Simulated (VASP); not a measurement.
# BiSbPt2 (P-6m2) in VASP: notebook

BiSbPt2 is run at these levels: LDA, r2SCAN+D4, r2SCAN; tasks: single point, relaxation of cell and atoms.

All numbers are computed with VASP 6.6.1; they aren't measurements. Logs are shortened: lines on timing, memory, paths and dates and some standing lists are left out, and cuts for length are marked.

## Step 1: The cell of the first run

Symmetry: P-6m2, No. 187, hexagonal system. Conventional cell: a = 4.223 Å, b = 4.223 Å, c = 5.488 Å, α = 90.00°, β = 90.00°, γ = 120.00°. Within 3.7 Å of Sb (site symmetry -6m2) lie 6 Pt at 2.78 Å and 6 Bi at 3.67 Å. Bi (site symmetry -6m2) has 6 Pt at 2.81 Å and 6 Sb at 3.67 Å within 3.7 Å. Within 3.5 Å of Pt (site symmetry 3m) lie 2 Pt at 2.69 to 2.80 Å and 3 Sb at 2.78 Å and 3 Bi at 2.81 Å.

## Step 2: Single point, LDA

File INCAR:

```
SYSTEM = BiSbPt2
  PREC = Accurate
  ENCUT = 520
  EDIFF = 1E-7
  ISMEAR = -1
  SIGMA = 0.15
  LREAL = .False.
  LASPH = .True.
  NELM = 60
  ALGO = Normal
  ISIF = 2
  LWAVE = .False.
  LCHARG = .False.
  GGA = CA
  NBANDS = 28
```

File KPOINTS:

```
regular mesh
0
Gamma
  6 6 4
  0 0 0
```

File POSCAR:

```
BiSbPt2
1.0
    4.2225088541     -0.0000002851      0.0000000000
   -2.1112541801      3.6568000778      0.0000000000
    0.0000000000      0.0000000000      5.4882224117
Sb Bi Pt
1 1 2
Direct
    0.3333333333      0.6666666667      0.5000000000
    0.0000000000      0.0000000000      0.0000000000
    0.6666666667      0.3333333333      0.7450372569
    0.6666666667      0.3333333333      0.2549627431
```

Potentials or basis: VASP PAW LDA potentials, release 64 (Sb, Bi_d, Pt).

The run is started by

```bash
cat potpaw_LDA.64/Sb/POTCAR potpaw_LDA.64/Bi_d/POTCAR potpaw_LDA.64/Pt/POTCAR > POTCAR
mpirun -np 1 vasp_std > vasp.out
```

OUTCAR:

```text
SYSTEM = BiSbPt2
   PREC = Accurate
   ENCUT = 520
   EDIFF = 1E-7
   ISMEAR = -1
   LREAL = .False.
   LASPH = .True.
   NELM = 60
   ISIF = 2
   GGA = CA

 ion  position               nearest neighbor table
   1  0.333  0.667  0.500-   3 2.78   4 2.78   3 2.78   4 2.78   3 2.78   4 2.78   2 3.67   2 3.67
                             2 3.67   2 3.67   2 3.67   2 3.67
   2  0.000  0.000  0.000-   3 2.81   4 2.81   3 2.81   4 2.81   3 2.81   4 2.81   1 3.67   1 3.67
                             1 3.67   1 3.67   1 3.67   1 3.67
   3  0.667  0.333  0.745-   4 2.69   1 2.78   1 2.78   1 2.78   4 2.80   2 2.81   2 2.81   2 2.81

   4  0.667  0.333  0.255-   3 2.69   1 2.78   1 2.78   1 2.78   3 2.80   2 2.81   2 2.81   2 2.81

  LATTYP: Found a hexagonal cell.
 ALAT       =     4.2225088541
 C/A-ratio  =     1.2997539144

  Lattice vectors:

 A1 = (   4.2225088541,  -0.0000002851,   0.0000000000)
 A2 = (  -2.1112541801,   3.6568000778,   0.0000000000)
 A3 = (   0.0000000000,   0.0000000000,   5.4882224117)

Analysis of symmetry for initial positions (statically):
=====================================================================
 Subroutine PRICEL returns:
 Original cell was already a primitive cell.

 Routine SETGRP: Setting up the symmetry group for a
 hexagonal supercell.

 Subroutine GETGRP returns: Found 12 space group operations
 (whereof 12 operations were pure point group operations)
 out of a pool of 24 trial point group operations.

The static configuration has the point symmetry D_3h.

Analysis of symmetry for dynamics (positions and initial velocities):
=====================================================================
 Subroutine PRICEL returns:
 Original cell was already a primitive cell.

 Routine SETGRP: Setting up the symmetry group for a
 hexagonal supercell.

 Subroutine GETGRP returns: Found 12 space group operations
 (whereof 12 operations were pure point group operations)
 out of a pool of 24 trial point group operations.

The dynamic configuration has the point symmetry D_3h.

 Subroutine INISYM returns: Found 12 space group operations
 (whereof 12 operations are pure point group operations),
 and found     1 'primitive' translations

----------------------------------------------------------------------------------------

                                     Primitive cell

  volume of cell :      84.7429

  direct lattice vectors                    reciprocal lattice vectors
     4.222508854 -0.000000285  0.000000000     0.236826037  0.136731555  0.000000000
    -2.111254180  3.656800078  0.000000000     0.000000018  0.273463142  0.000000000
     0.000000000  0.000000000  5.488222412     0.000000000  0.000000000  0.182208359

  length of vectors
     4.222508854  4.222508854  5.488222412     0.273463142  0.273463142  0.182208359

  position of ions in fractional coordinates (direct lattice)
     0.333333333  0.666666667  0.500000000
     0.000000000  0.000000000  0.000000000
     0.666666667  0.333333333  0.745037257
     0.666666667  0.333333333  0.254962743

  ion indices of the primitive-cell ions
   primitive index   ion index
                 1           1
                 2           2
                 3           3
                 4           4

----------------------------------------------------------------------------------------

 KPOINTS: regular mesh

Automatic generation of k-mesh.
 Grid dimensions read from file:
 generate k-points for:    6    6    4

 Generating k-lattice:

  Cartesian coordinates                     Fractional coordinates (reciprocal lattice)
     0.039471006  0.022788593  0.000000000     0.166666667  0.000000000  0.000000000
     0.000000003  0.045577190  0.000000000     0.000000000  0.166666667  0.000000000
     0.000000000  0.000000000  0.045552090     0.000000000  0.000000000  0.250000000

  Length of vectors
     0.045577190  0.045577190  0.045552090

  Shift w.r.t. Gamma in fractional coordinates (k-lattice)
     0.000000000  0.000000000  0.000000000

 Subroutine IBZKPT returns following result:
 ===========================================

 Found     21 irreducible k-points:

 Following reciprocal coordinates:
            Coordinates               Weight
  0.000000  0.000000  0.000000      1.000000
  0.166667  0.000000  0.000000      6.000000
  0.333333  0.000000  0.000000      6.000000
  0.500000  0.000000  0.000000      3.000000
  0.166667  0.166667  0.000000      6.000000
  0.333333  0.166667  0.000000     12.000000
[... 13 lines left out ...]
  0.333333  0.166667  0.500000     12.000000
  0.333333  0.333333  0.500000      2.000000
   k-points           NKPTS =     21   k-points in BZ     NKDIM =     21   number of bands    NBANDS=     28
   number of dos      NEDOS =    301   number of ions     NIONS =      4
   total plane-waves  NPLWV =  43008
   dimension x,y,z NGX =    32 NGY =   32 NGZ =   42
   dimension x,y,z NGXF=    64 NGYF=   64 NGZF=   84
   ions per type =               1   1   2
   NGX,Y,Z   is equivalent  to a cutoff of  12.60, 12.60, 12.72 a.u.
   NGXF,Y,Z  is equivalent  to a cutoff of  25.20, 25.20, 25.44 a.u.
 SYSTEM =  BiSbPt2
   PREC   = accura    normal or accurate (medium, high low for compatibility)
   ISTART =      0    job   : 0-new  1-cont  2-samecut
   ICHARG =      2    charge: 1-file 2-atom 10-const
   ISPIN  =      1    spin polarized calculation?
   LNONCOLLINEAR =      F non collinear calculations
   LSORBIT =      F    spin-orbit coupling
   LASPH  =      T    aspherical Exc in radial PAW
   ENCUT  =  520.0 eV  38.22 Ry    6.18 a.u.   7.85  7.85 10.20*2*pi/ulx,y,z
   NELM   =     60;   NELMIN=  2; NELMDL= -5     # of ELM steps
   EDIFF  = 0.1E-06   stopping-criterion for ELM
   LREAL  =      F    real-space projection
   EDIFFG = 0.1E-05   stopping-criterion for IOM
   NSW    =      0    number of steps for IOM
   IBRION =     -1    ionic relax: 0-MD 1-quasi-New 2-CG
   NFREE  =      0    steps in history (QN), initial steepest desc. (CG)
   ISIF   =      2    stress and relaxation
   ISYM   =      2    0-nonsym 1-usesym 2-fastsym
   POTIM  = 0.5000    time-step for ionic-motion
   TEBEG  =    0.0;   TEEND  =   0.0 temperature during run
   PSTRESS=    0.0 pullay stress
   NELECT =      40.0000    total number of electrons
   NUPDOWN=      -1.0000    fix difference up-down
   EMIN   =  10.00;   EMAX   =-10.00  energy-range for DOS
   EFERMI =   0.00;   METHOD = LEGACY
   ISMEAR =    -1;   SIGMA  =   0.15  broadening in eV -4-tet -1-fermi 0-gaus
   EFERMI_NEDOS =   21; number of points for ismear=-14 and -15
   IALGO  =     38    algorithm
   IMIX   =      4    mixing-type and parameters
     AMIX     =   0.40;   BMIX     =  1.00
     AMIX_MAG =   1.60;   BMIX_MAG =  1.00
  volume/ion in A,a.u.               =      21.19       142.97
  Fermi-wavevector in a.u.,A,eV,Ry     =   1.274658  2.408754 22.106106  1.624753
  Thomas-Fermi vector in A             =   2.407414
   LORBIT       =      0    0 simple, 1 ext, 2 COOP (PROOUT), +10 PAW based schemes
   GGA     = CA    functional components
   LHFCALC =     F    Hartree Fock is set to
   AEXX    =    0.0000 exact exchange contribution
   IVDW    =     0    specifies the selected vdW correction
   LEPSILON=     F    determine dielectric tensor
   LRPA    =     F    only Hartree local field effects (RPA)
 non-spin polarized calculation
  energy-cutoff  :      520.00
  volume of cell :       84.74
 maximum number of plane-waves:      2312
 NGX is ok and might be reduce to    32
   NGX = 15   NGY = 15   NGZ = 21

 number of electron      40.0000000 magnetization

 Free energy of the ion-electron system (eV)
  ---------------------------------------------------
  ext. energy  EPLUGINS =         0.00000000
  ---------------------------------------------------
  free energy    TOTEN  =       -25.79208286 eV

  energy without entropy =      -25.65668164  energy(sigma->0) =      -25.72438225

 E-fermi :   9.6563     XC(G=0): -11.6891

 val. band max:        9.6325434843   @ k =   0.5000   0.0000   0.2500
 cond. band min:       9.6624535121   @ k =   0.1667   0.1667   0.2500
 fundamental gap:      0.0299100277
 Fermi energy:         9.6562640184

 k-point     1 :       0.0000    0.0000    0.0000
  band No.  band energies     occupation
      1     -13.3379      2.00000
      2     -13.3379      2.00000
      3     -13.3376      2.00000
      4     -13.3376      2.00000
      5     -13.3194      2.00000
      6      -3.6143      2.00000
[... 20 lines left out ...]
     27      15.2119      0.00000
     28      17.4654      0.00000

 k-point     2 :       0.1667    0.0000    0.0000
  band No.  band energies     occupation
      1     -13.3397      2.00000
      2     -13.3382      2.00000
      3     -13.3372      2.00000
      4     -13.3319      2.00000
      5     -13.3159      2.00000
      6      -3.3204      2.00000
[... 20 lines left out ...]
     27      16.0611      0.00000
     28      16.4244      0.00000

 k-point     3 :       0.3333    0.0000    0.0000
  band No.  band energies     occupation
      1     -13.3436      2.00000
      2     -13.3402      2.00000
      3     -13.3364      2.00000
      4     -13.3198      2.00000
      5     -13.3078      2.00000
      6      -2.5614      2.00000
[... 20 lines left out ...]
     27      15.4782      0.00000
     28      17.1439      0.00000

 k-point     4 :       0.5000    0.0000    0.0000
  band No.  band energies     occupation
      1     -13.3455      2.00000
      2     -13.3414      2.00000
      3     -13.3360      2.00000
      4     -13.3137      2.00000
      5     -13.3035      2.00000
      6      -2.0025      2.00000
[... 485 lines left out ...]
     27      16.1914      0.00000
     28      17.6321      0.00000

 k-point    20 :       0.3333    0.1667    0.5000
  band No.  band energies     occupation
      1     -13.3450      2.00000
      2     -13.3377      2.00000
      3     -13.3351      2.00000
      4     -13.3185      2.00000
      5     -13.3035      2.00000
      6      -1.9159      2.00000
[... 20 lines left out ...]
     27      17.2215      0.00000
     28      17.9486      0.00000

 k-point    21 :       0.3333    0.3333    0.5000
  band No.  band energies     occupation
      1     -13.3438      2.00000
      2     -13.3395      2.00000
      3     -13.3250      2.00000
      4     -13.3236      2.00000
      5     -13.3040      2.00000
      6      -1.7843      2.00000
[... 20 lines left out ...]
     27      16.2431      0.00000
     28      18.1222      0.00000

------------------------ aborting loop because EDIFF is reached ----------------------------------------

  FORCE on cell =-STRESS in cart. coord.  units (eV):
  Direction    XX          YY          ZZ          XY          YZ          ZX
  --------------------------------------------------------------------------------------
  -------------------------------------------------------------------------------------
  Total        0.1397391      0.1397391      0.2255583      0.0000000      0.0000000      0.0000000
  in kB        2.6419537      2.6419537      4.2644792      0.0000000      0.0000000      0.0000000
  external PRESSURE =       3.1827955 kB  Pullay stress =       0.0000000 kB

 VOLUME and BASIS-vectors are now :
 -----------------------------------------------------------------------------
  energy-cutoff  :      520.00
  volume of cell :       84.74
      direct lattice vectors                 reciprocal lattice vectors
     4.222508854 -0.000000285  0.000000000     0.236826037  0.136731555  0.000000000
    -2.111254180  3.656800078  0.000000000     0.000000018  0.273463142  0.000000000
     0.000000000  0.000000000  5.488222412     0.000000000  0.000000000  0.182208359

 POSITION                                       TOTAL-FORCE (eV/Angst)
 -----------------------------------------------------------------------------------
      0.00000      2.43787      2.74411         0.000000      0.000000     -0.000000
      0.00000      0.00000      0.00000        -0.000000     -0.000000     -0.000000
      2.11125      1.21893      4.08893         0.000000     -0.000000     -0.004329
      2.11125      1.21893      1.39929        -0.000000      0.000000      0.004329
 -----------------------------------------------------------------------------------
    total drift:                                0.000000     -0.000000      0.000000

  FREE ENERGIE OF THE ION-ELECTRON SYSTEM (eV)
  ---------------------------------------------------
  free  energy   TOTEN  =       -25.7920828592 eV

  energy  without entropy=      -25.6566816350  energy(sigma->0) =      -25.72438225
```

Run time: 54 s. Hardware: 1 thread of AMD EPYC 9755, shared host; peak memory 0.16 GiB.

What came out:

| Property | Result |
| --- | --- |
| Free energy | -25.7921 eV |
| Pressure | 0.3 GPa |
| Largest force | 0.004 eV/Å |
| Band gap on the k mesh | zero (band 20 reaches 11.91 eV, above the bottom of band 21 at 8.11 eV) |

Forces in eV/Å, atoms in the order of the input:
```
Sb   0.000  0.000  0.000
Bi   0.000  0.000  0.000
Pt   0.000  0.000 -0.004
Pt   0.000  0.000  0.004
```

Levels at points of the mesh, in eV from the Fermi level:
```tsv
k point	band 17	band 18	band 19	band 20	band 21	band 22	band 23	band 24
(0.00, 0.00, 0.00)	-1.91	0.12	0.12	0.94	2.32	2.60	2.86	3.59
(0.50, 0.00, 0.00)	-2.76	-2.50	-2.04	-1.88	-1.01	2.09	4.21	4.43
(0.00, 0.00, 0.50)	-3.25	-1.59	-1.20	2.25	2.25	2.63	2.63	5.08
(0.50, 0.00, 0.50)	-3.01	-3.01	-2.76	0.43	0.65	1.25	1.77	4.17
```

Caveat: spin-orbit coupling is left out, which moves the levels of the heavy elements.

## Step 3: Single point, r2SCAN+D4

This run uses another cell than the first one, of 21.76 Å³/atom, 1.027 times its volume.

File POSCAR:

```
BiSbPt2
1.0
    4.2495454615     -0.0000002869      0.0000000000
   -2.1247724823      3.6802144676      0.0000000000
    0.0000000000      0.0000000000      5.5657704414
Sb Bi Pt
1 1 2
Direct
    0.3333333333      0.6666666667      0.5000000000
    0.0000000000      0.0000000000      0.0000000000
    0.6666666667      0.3333333333      0.7447159374
    0.6666666667      0.3333333333      0.2552840626
```

File INCAR.step1:

```
SYSTEM = BiSbPt2
  PREC = Accurate
  ENCUT = 520
  ISMEAR = -1
  SIGMA = 0.15
  LREAL = .False.
  LASPH = .True.
  NELM = 80
  NBANDS = 28
  GGA = PE
  ALGO = Normal
  EDIFF = 1E-4
  LWAVE = .True.
  LCHARG = .False.
```

File INCAR.step2:

```
SYSTEM = BiSbPt2
  PREC = Accurate
  ENCUT = 520
  EDIFF = 1E-7
  ISMEAR = -1
  SIGMA = 0.15
  LREAL = .False.
  LASPH = .True.
  NELM = 80
  ALGO = Normal
  ISIF = 2
  LWAVE = .False.
  LCHARG = .False.
  METAGGA = R2SCAN
  LMIXTAU = .True.
  IVDW = 13
  VDW_S6 = 1.0
  VDW_S8 = 0.6018749
  VDW_A1 = 0.51559235
  VDW_A2 = 5.77342911
  NBANDS = 28
  ISTART = 1
```

KPOINTS is that of step 2.

Potentials or basis: VASP PAW PBE potentials, release 64 (Sb, Bi_d, Pt).

The run is started by

```bash
cat potpaw_PBE.64/Sb/POTCAR potpaw_PBE.64/Bi_d/POTCAR potpaw_PBE.64/Pt/POTCAR > POTCAR
cp INCAR.step1 INCAR
mpirun -np 1 vasp_std > vasp.out
cp INCAR.step2 INCAR
mpirun -np 1 vasp_std > vasp.out
```

It took 4.6 min on 1 thread of AMD EPYC 9755, shared host; peak memory 0.2 GiB.

It converged, with:

| Quantity | Value |
| --- | --- |
| Free energy | -189.4815 eV |
| Pressure | 0.1 GPa |
| Largest force | 0.024 eV/Å |
| Band gap on the k mesh | zero (band 20 reaches 11.61 eV, above the bottom of band 21 at 7.69 eV) |
| Dispersion energy per atom | -0.209 eV |

Forces in eV/Å, atoms in the order of the input:
```
Sb   0.000  0.000  0.000
Bi   0.000  0.000  0.000
Pt   0.000  0.000 -0.024
Pt   0.000  0.000  0.024
```

Levels at points of the mesh, in eV from the Fermi level:
| k point | band 16 | band 17 | band 18 | band 19 | band 20 | band 21 | band 22 | band 23 | band 24 | band 25 |
| --- | --- | --- | --- | --- | --- | --- | --- | --- | --- | --- |
| (0.00, 0.00, 0.00) | -2.05 | -2.05 | 0.11 | 0.11 | 0.83 | 2.59 | 2.64 | 3.05 | 3.68 | 3.68 |
| (0.50, 0.00, 0.00) | -2.97 | -2.78 | -2.59 | -2.19 | -2.03 | -1.01 | 2.03 | 4.46 | 4.57 | 4.70 |
| (0.00, 0.00, 0.50) | -3.35 | -3.35 | -1.61 | -1.15 | 2.29 | 2.29 | 2.67 | 2.67 | 5.21 | 5.31 |
| (0.50, 0.00, 0.50) | -3.17 | -3.11 | -3.10 | -2.86 | 0.43 | 0.68 | 1.27 | 1.89 | 4.28 | 4.39 |

Caveat: the PAW data sets were made with another functional, which shifts forces and pressure a little; spin-orbit coupling is left out, which moves the levels of the heavy elements; pairwise dispersion overbinds metals, which lowers pressure and volume.

## Step 4: Single point, r2SCAN

This run uses another cell than the first one, of 21.99 Å³/atom, 1.038 times its volume.

File POSCAR:

```
BiSbPt2
1.0
    4.2659447666     -0.0000002880      0.0000000000
   -2.1329721339      3.6944166830      0.0000000000
    0.0000000000      0.0000000000      5.5799916275
Sb Bi Pt
1 1 2
Direct
    0.3333333333      0.6666666667      0.5000000000
    0.0000000000      0.0000000000      0.0000000000
    0.6666666667      0.3333333333      0.7447089745
    0.6666666667      0.3333333333      0.2552910255
```

File INCAR.step1:

```
PREC = Accurate
ENCUT = 520
ISMEAR = -1
SIGMA = 0.15
LREAL = False
LASPH = True
NELM = 60
NBANDS = 28
GGA = PE
ALGO = Normal
EDIFF = 1E-4
LWAVE = True
LCHARG = False
```

File INCAR.step2:

```
PREC = Accurate
ENCUT = 520
EDIFF = 1E-6
ISMEAR = -1
SIGMA = 0.15
LREAL = False
LASPH = True
NELM = 60
ALGO = Normal
ISIF = 2
LWAVE = False
LCHARG = False
METAGGA = R2SCAN
LMIXTAU = True
NBANDS = 28
ISTART = 1
```

File KPOINTS:

```
Automatic mesh
0
Gamma
  6 6 4
```

The run is started by

```bash
cat potpaw_PBE.64/Sb/POTCAR potpaw_PBE.64/Bi_d/POTCAR potpaw_PBE.64/Pt/POTCAR > POTCAR
cp INCAR.step1 INCAR
mpirun -np 1 vasp_std > vasp.out
cp INCAR.step2 INCAR
mpirun -np 1 vasp_std > vasp.out
```

Wall time 4.1 min (1 thread of AMD EPYC 9755, shared host); peak memory 0.2 GiB.

The run converged. Its results:

```
Free energy            : -188.6501 eV
Pressure               : 0.1 GPa
Largest force          : 0.029 eV/Å
Band gap on the k mesh : zero (band 20 reaches 11.42 eV, above the bottom of band 21 at 7.56 eV)
```

Forces on the atoms (eV/Å):
```
Sb   0.000  0.000  0.000
Bi   0.000  0.000  0.000
Pt   0.000  0.000 -0.029
Pt   0.000  0.000  0.029
```

Levels at points of the mesh, in eV from the Fermi level:
```csv
k point,band 17,band 18,band 19,band 20,band 21,band 22,band 23,band 24
"(0.00, 0.00, 0.00)",-2.01,0.12,0.12,0.83,2.57,2.62,2.98,3.64
"(0.50, 0.00, 0.00)",-2.73,-2.55,-2.14,-1.99,-1.03,2.02,4.45,4.52
"(0.00, 0.00, 0.50)",-3.29,-1.61,-1.15,2.27,2.27,2.65,2.65,5.14
"(0.50, 0.00, 0.50)",-3.06,-3.05,-2.81,0.44,0.69,1.25,1.85,4.26
```

Caveat: the PAW data sets were made with another functional, which shifts forces and pressure a little; spin-orbit coupling is left out, which moves the levels of the heavy elements.

(Continued in part 2 of 3.)
